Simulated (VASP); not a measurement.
CuTe, 4 atoms in the cell. Symmetry: Pmmn, No. 59, orthorhombic system. Conventional cell: a = 3.100 Å, b = 4.020 Å, c = 6.860 Å, α = 90.00°, β = 90.00°, γ = 90.00°. Cu (site symmetry mm2) is surrounded by 4 Te at 2.54 to 2.73 Å and 4 Cu at 2.63 Å. Around Te (site symmetry mm2) lie 4 Cu at 2.54 to 2.73 Å. 

- Program: VASP 6.6.1
- Task: single point
- Functional: PBE
- Potentials or basis: VASP PAW PBE potentials, release 64 (Cu, Te)
- Cutoff: 520 eV
- k mesh: 6 × 5 × 3
- Occupations: gaussian, width 0.05 eV
- Spin: collinear spin, ferromagnetic start
- Starting moments: [0.6, 0.6, 0.0, 0.0] μB
- Hubbard terms: Cu d U = 2 eV
- Further INCAR settings: ALGO = Fast; EDIFF = 1e-06

Potentials or basis: VASP PAW PBE potentials, release 64 (Cu, Te).

Launch:

```console
$ cat potpaw_PBE.64/Cu/POTCAR potpaw_PBE.64/Te/POTCAR > POTCAR
$ mpirun -np 1 vasp_std > vasp.out
```

Hardware: 1 thread of AMD EPYC 7571 (shared host).

Q: How long does it take, and how much memory?

A: Run time: 4.2 min on 1 thread of AMD EPYC 7571 (shared host), peak memory 0.22 GiB. Counts: scf iterations 15, k points 24.
